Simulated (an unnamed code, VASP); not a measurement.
# Ti8O15 (V_O) in two plane-wave programs

One calculation is typed for both programs; each brings its own data sets. How far apart do they land? The cell is taken from a series of runs on this material, whose earlier steps may have relaxed, scaled, displaced or heated it; both programs get it as it stands.

Main program and level: unnamed code; plane waves, with VASP 6.6.1 beside it; HSE06.

### Step 1. The starting structure

The cell holds 23 atoms: 8 Ti and 15 O. Cell: a = 7.598 Å, b = 7.598 Å, c = 5.543 Å, α = 110.0°, β = 110.0°, γ = 90.0°. It derives from TiO2 (TiO2 (I4_1/amd)). Nearest the centre at fractional (0.603, 0.603, 0.413): Ti4 at 2.05 Å, Ti8 at 2.18 Å, O15 at 2.19 Å, O22 at 2.23 Å, Ti7 at 2.23 Å, O20 at 2.57 Å, O16 at 2.61 Å, O23 at 2.62 Å. The cell carries charge +2.

Structure file:

```
Ti O
1.0
     0.00000   -7.59841    0.00000
     7.59841    0.00000    0.00000
    -1.89960    1.89960    4.84886
Ti O
8 15
Cartesian
  0.0690 -7.5490 0.0740
  -0.0573 -1.9084 2.3424
  1.8760 -5.4270 4.8159
  3.8692 -1.7833 2.3734
  0.0312 -3.7890 0.0056
  -0.0754 -5.6494 2.4192
  1.9112 -1.9192 4.6188
  3.8026 -5.8852 2.6378
  -0.0616 -1.9613 4.2959
  0.1790 0.0346 2.0262
  -0.1450 -1.8980 0.3781
  1.9403 -2.0262 2.7532
  3.8104 -1.9141 4.3149
  3.8203 0.0142 1.9996
  3.7409 -2.1659 0.5455
  5.6709 -2.1332 2.7332
  0.0259 -5.7895 4.4219
  0.1700 -3.8037 1.9329
  7.3698 -5.7168 0.4730
  1.9799 -5.3733 2.8979
  3.7309 1.7354 4.5254
  3.7729 -5.5421 0.6127
  5.6486 -5.4276 2.9037
```

### Step 2. VASP: single point, HSE06

A single point takes one fixed geometry, so differences don't come from the geometry; what else differs is listed under the comparison.

Lines of VASP's logs that name or quote its potential files are left out.

The run reads the wave functions of an earlier VASP run, which isn't shown here.

Contents of INCAR:

```
SYSTEM = Ti8O15
PREC = Accurate
ENCUT = 520
EDIFF = 1E-06
NELM = 100
ISMEAR = 0
SIGMA = 0.01
LREAL = Auto
ALGO = Normal
LHFCALC = .TRUE.
AEXX = 0.25
GGA = PE
HFSCREEN = 0.208
LASPH = .TRUE.
NELECT = 184
NBANDS = 115
PRECFOCK = Fast
LORBIT = 11
LWAVE = .FALSE.
LCHARG = .FALSE.
ISIF = 2
```

Contents of POSCAR:

```
Ti8O15
1.0
    0.0000000000     -7.5984101498      0.0000000000
    7.5984101498      0.0000000000      0.0000000000
   -1.8996025374      1.8996025374      4.8488570437
Ti O
8 15
Direct
    0.9973134384      0.0129023290      0.0152705550
    0.3719276132      0.1132337621      0.4830749192
    0.9625259673      0.4951920930      0.9932112616
    0.3570685701      0.6315748986      0.4894767111
    0.4989441955      0.0043941257      0.0011556487
    0.8682254937      0.1148033285      0.4989253465
    0.4907247653      0.4896667186      0.9525634504
    0.9105356207      0.6364538486      0.5440053558
    0.4796087518      0.2133903895      0.8859659433
    0.0999084152      0.1280280247      0.4178655574
    0.2692754345      0.0004118254      0.0779688237
    0.4086052884      0.3973030026      0.5677970309
    0.4743818211      0.7239497408      0.8898852763
    0.1012283817      0.6058696021      0.4123846438
    0.3131741369      0.5204474928      0.1124943994
    0.4216686352      0.8872480500      0.5636895319
    0.9899288930      0.2314014174      0.9119501833
    0.6002456656      0.1220371456      0.3986394842
    0.7767514944      0.9943003486      0.0975434023
    0.8565703754      0.4099833859      0.5976443123
    0.0049392260      0.7243403337      0.9332938267
    0.7609665353      0.5281316589      0.1263608476
    0.8640161593      0.8931069548      0.5988393715
```

Contents of KPOINTS:

```
Automatic mesh
0
Gamma
1 1 1
0 0 0
```

The projector-augmented-wave data sets are Ti_sv and O (PBE family, release 64).

Command:

```console
$ export OMP_NUM_THREADS=3
$ mpirun -np 1 vasp_gam
```

Numbers of over 12 decimals in the logs are rounded to 6 here.

The program printed:

```text
[banner, memory and clock lines left out]
running    1 mpi-ranks, on    1 nodes
 distrk:  each k-point on    1 cores,    1 groups
 distr:  one band on    1 cores,    1 groups
 Offloading initialized ...    1 GPUs detected
 POSCAR found type information on POSCAR TiO
 POSCAR found :  2 types and      23 ions
 LDA part: xc-table for (Slater+PW92), standard interpolation
 found WAVECAR, reading the header
 POSCAR, INCAR and KPOINTS ok, starting setup
 FFT: planning ... GRIDC
 FFT: planning ... GRID_SOFT
 FFT: planning ... GRID
 reading WAVECAR
 the WAVECAR file was read successfully
 initial charge from wavefunction
 entering main loop
       N       E                     dE             d eps       ncg     rms          rms(c)
DAV:   1    -0.267511013326E+03   -0.26751E+03   -0.11661E+01   244   0.158E+01    0.852E+00
DAV:   2    -0.266611384081E+03    0.89963E+00   -0.26341E+00   316   0.115E+01    0.286E+00
DAV:   3    -0.266705750285E+03   -0.94366E-01   -0.90380E-01   324   0.391E+00    0.210E+00
DAV:   4    -0.266669856728E+03    0.35894E-01   -0.18729E-01   321   0.220E+00    0.853E-01
DAV:   5    -0.266678108254E+03   -0.82515E-02   -0.41148E-02   257   0.737E-01    0.515E-01
DAV:   6    -0.266676284601E+03    0.18237E-02   -0.57653E-03   321   0.457E-01    0.256E-01
DAV:   7    -0.266676863967E+03   -0.57937E-03   -0.24345E-03   297   0.185E-01    0.193E-01
DAV:   8    -0.266676848426E+03    0.15541E-04   -0.58195E-04   321   0.154E-01    0.101E-01
DAV:   9    -0.266676920429E+03   -0.72002E-04   -0.16267E-04   289   0.601E-02    0.593E-02
DAV:  10    -0.266676936782E+03   -0.16354E-04   -0.29206E-05   329   0.296E-02    0.354E-02
DAV:  11    -0.266676949684E+03   -0.12901E-04   -0.14401E-05   249   0.164E-02    0.232E-02
DAV:  12    -0.266676955195E+03   -0.55110E-05   -0.39177E-06   212   0.117E-02    0.140E-02
DAV:  13    -0.266676958065E+03   -0.28703E-05   -0.15623E-06   153   0.653E-03    0.852E-03
DAV:  14    -0.266676959545E+03   -0.14798E-05   -0.66859E-07   153   0.420E-03    0.521E-03
DAV:  15    -0.266676960356E+03   -0.81144E-06   -0.42521E-07   153   0.312E-03
   1 F= -.26667696E+03 E0= -.26667696E+03  d E =-.111594-119
```

From OUTCAR (step 2):

```text
NELECT = 184

 ion  position               nearest neighbor table
   1  0.997  0.013  0.015-  19 1.90  17 1.93  10 1.96  11 1.98  23 2.03  21 2.09
   2  0.372  0.113  0.483-  16 1.92  18 1.95   9 1.95  11 1.97  10 1.98  12 2.04
   3  0.963  0.495  0.993-  22 1.90  20 1.92  17 1.93  21 1.93  14 2.05
   4  0.357  0.632  0.489-  14 1.84  16 1.87  15 1.87  13 1.95  12 1.98
   5  0.499  0.004  0.001-   9 1.89  18 1.93  11 1.94  13 1.99  19 2.00  16 2.14
   6  0.868  0.115  0.499-  18 1.92  23 1.95  19 1.95  10 1.97  17 2.01  20 2.13
   7  0.491  0.490  0.953-  15 1.83  12 1.87  22 1.92  13 1.92   9 2.00
   8  0.911  0.636  0.544-  14 1.81  21 1.89  20 1.91  23 1.92  22 2.05
   9  0.480  0.213  0.886-   5 1.89   2 1.95   7 2.00
  10  0.100  0.128  0.418-   1 1.96   6 1.97   2 1.98
  11  0.269  0.000  0.078-   5 1.94   2 1.97   1 1.98
  12  0.409  0.397  0.568-   7 1.87   4 1.98   2 2.04
  13  0.474  0.724  0.890-   7 1.92   4 1.95   5 1.99
  14  0.101  0.606  0.412-   8 1.81   4 1.84   3 2.05
  15  0.313  0.520  0.112-   7 1.83   4 1.87
  16  0.422  0.887  0.564-   4 1.87   2 1.92   5 2.14
  17  0.990  0.231  0.912-   3 1.93   1 1.93   6 2.01
  18  0.600  0.122  0.399-   6 1.92   5 1.93   2 1.95
  19  0.777  0.994  0.098-   1 1.90   6 1.95   5 2.00
  20  0.857  0.410  0.598-   8 1.91   3 1.92   6 2.13
  21  0.005  0.724  0.933-   8 1.89   3 1.93   1 2.09
  22  0.761  0.528  0.126-   3 1.90   7 1.92   8 2.05
  23  0.864  0.893  0.599-   8 1.92   6 1.95   1 2.03

  LATTYP: Found a base centered monoclinic cell.
 ALAT       =    10.7457746863
 B/A-ratio  =     1.0000000000
 C/A-ratio  =     0.5158604145
 COS(beta)  =    -0.4846272227

 Subroutine GETGRP returns: Found  1 space group operations
 (whereof  1 operations were pure point group operations)

The static configuration has the point symmetry C_1 .

 Found      1 irreducible k-points:

   k-points           NKPTS =      1   k-points in BZ     NKDIM =      1   number of bands    NBANDS=    115

   dimension x,y,z NGX =    60 NGY =   60 NGZ =   42
   dimension x,y,z NGXF=   120 NGYF=  120 NGZF=   84

   ENCUT  =  520.0 eV  38.22 Ry    6.18 a.u.  14.13 14.13 10.31*2*pi/ulx,y,z

 k-points in reciprocal lattice and weights: Automatic mesh
   0.00000000  0.00000000  0.00000000       1.000

  exchange ACFDT corr.  =         0.00000000  see jH, gK, PRB 81, 115126

 average (electrostatic) potential at core
       1 -72.7818       2 -72.5796       3 -73.1352       4 -72.5017       5 -72.5196
       6 -72.9139       7 -72.2882       8 -72.9101       9 -64.3060      10 -64.4895
      11 -64.3330      12 -64.3749      13 -64.2860      14 -65.6197      15 -64.4745
      16 -64.2817      17 -64.7703      18 -64.4251      19 -64.4809      20 -64.8106
      21 -64.7925      22 -65.0531      23 -64.7944

 E-fermi :   1.9287

 k-point     1 :       0.0000    0.0000    0.0000
  band No.  band energies     occupation
    ...
     88       1.2463      2.00000
     89       1.3461      2.00000
     90       1.4132      2.00000
     91       1.5272      2.00000
     92       1.7640      2.00000
     93       6.3707      0.00000
     94       6.4003      0.00000
     95       6.5035      0.00000
     96       6.6124      0.00000
     97       6.6798      0.00000
    ...

  Total      -40.9515456    -28.9366988    -23.9888599     -0.6056769     -2.0826077      2.0136023
  in kB     -234.3667704   -165.6054865   -137.2888745     -3.4663050    -11.9188185     11.5238990
  external PRESSURE =    -179.0870438 kB  Pullay stress =       0.0000000 kB

  energy-cutoff  :      520.00
  volume of cell :      279.95
      direct lattice vectors                 reciprocal lattice vectors
     0.000000000 -7.598410150  0.000000000     0.000000000 -0.131606478  0.051558542
     7.598410150  0.000000000  0.000000000     0.131606478  0.000000000  0.051558542
    -1.899602537  1.899602537  4.848857044    -0.000000000  0.000000000  0.206234168

 POSITION                                       TOTAL-FORCE (eV/Angst)
 -----------------------------------------------------------------------------------
      0.06903     -7.54899      0.07404        -0.010570      0.030940      0.060742
     -0.05725     -1.90841      2.34236        -0.005745     -0.186381      0.003815
      1.87597     -5.42696      4.81594         0.055567      0.016933     -0.097436
      3.86915     -1.78334      2.37340        -0.020915      0.097893      0.072613
      0.03119     -3.78899      0.00560        -0.017042     -0.005417      0.015347
     -0.07544     -5.64937      2.41922        -0.010795      0.046174     -0.106096
      1.91120     -1.91924      4.61884         0.025317      0.135051     -0.291650
      3.80264     -5.88523      2.63780        -0.058320     -0.150680      0.064640
     -0.06156     -1.96128      4.29592        -0.013268      0.045430     -0.187399
      0.17903      0.03463      2.02617        -0.158327      0.034930     -0.253990
     -0.14498     -1.89796      0.37806         0.157925     -0.022572      0.257635
      1.94028     -2.02616      2.75317         0.089888      0.089880      0.326746
      3.81044     -1.91412      4.31493        -0.120072      0.032102     -0.234471
      3.82028      0.01419      1.99959         0.006482      0.087910     -0.099213
      3.74088     -2.16593      0.54547         0.062796     -0.192771      0.272733
      5.67089     -2.13323      2.73325        -0.026415      0.192959      0.110626
      0.02594     -5.78954      4.42192        -0.010519      0.185855     -0.163005
      0.17003     -3.80366      1.93295        -0.171309      0.006171     -0.245272
      7.36981     -5.71678      0.47297         0.195680     -0.079422      0.240466
      1.97994     -5.37329      2.89789         0.150730     -0.159207      0.308059
      3.73095      1.73536      4.52541        -0.114959      0.148249     -0.321245
      3.77293     -5.54210      0.61271         0.013251     -0.133278      0.086166
      5.64864     -5.42759      2.90369        -0.019378     -0.220748      0.180189
 -----------------------------------------------------------------------------------
    total drift:                                0.026280      0.005601     -0.004645

  FREE ENERGIE OF THE ION-ELECTRON SYSTEM (eV)
  ---------------------------------------------------
  free  energy   TOTEN  =      -266.6769603562 eV

  energy  without entropy=     -266.6769603562  energy(sigma->0) =     -266.67696036

 total charge
# of ion       s       p       d       tot
------------------------------------------
    1        2.208   6.278   1.576  10.062
    2        2.213   6.285   1.567  10.065
    3        2.204   6.262   1.600  10.065
    4        2.234   6.302   1.688  10.224
    5        2.206   6.272   1.582  10.060
    6        2.203   6.265   1.556  10.024
    7        2.234   6.283   1.700  10.217
    8        2.223   6.288   1.687  10.199
    9        1.574   3.520   0.000   5.094
   10        1.572   3.497   0.000   5.069
   11        1.574   3.502   0.000   5.076
   12        1.575   3.503   0.000   5.078
   13        1.575   3.510   0.000   5.085
   14        1.579   3.559   0.000   5.139
   15        1.580   3.487   0.000   5.067
   16        1.573   3.510   0.000   5.083
   17        1.574   3.509   0.000   5.083
   18        1.577   3.518   0.000   5.095
   19        1.576   3.510   0.000   5.086
   20        1.576   3.481   0.000   5.057
   21        1.578   3.492   0.000   5.069
   22        1.571   3.519   0.000   5.090
   23        1.572   3.499   0.000   5.072
--------------------------------------------------
tot         41.351 102.853  12.956 157.160
```

This run has no spin polarisation, so a moment on Ti, if there is one, isn't seen.

(Continued in part 2 of 2.)

[Lines on the potential files, build, host, timing and source positions are cut from VASP's logs without a mark.]

[Logs are printed without paths, hosts, clocks, repeated set-up lines and the standing remarks that a program may print on its own settings, such as how far it seeks lower states.]

[Hosts, paths, dates, database ids (printed as entryN), source tags and the programs' standing remarks are cut or masked in the printed files.]

[VASP runs that did not converge can be left out without a line of their own.]
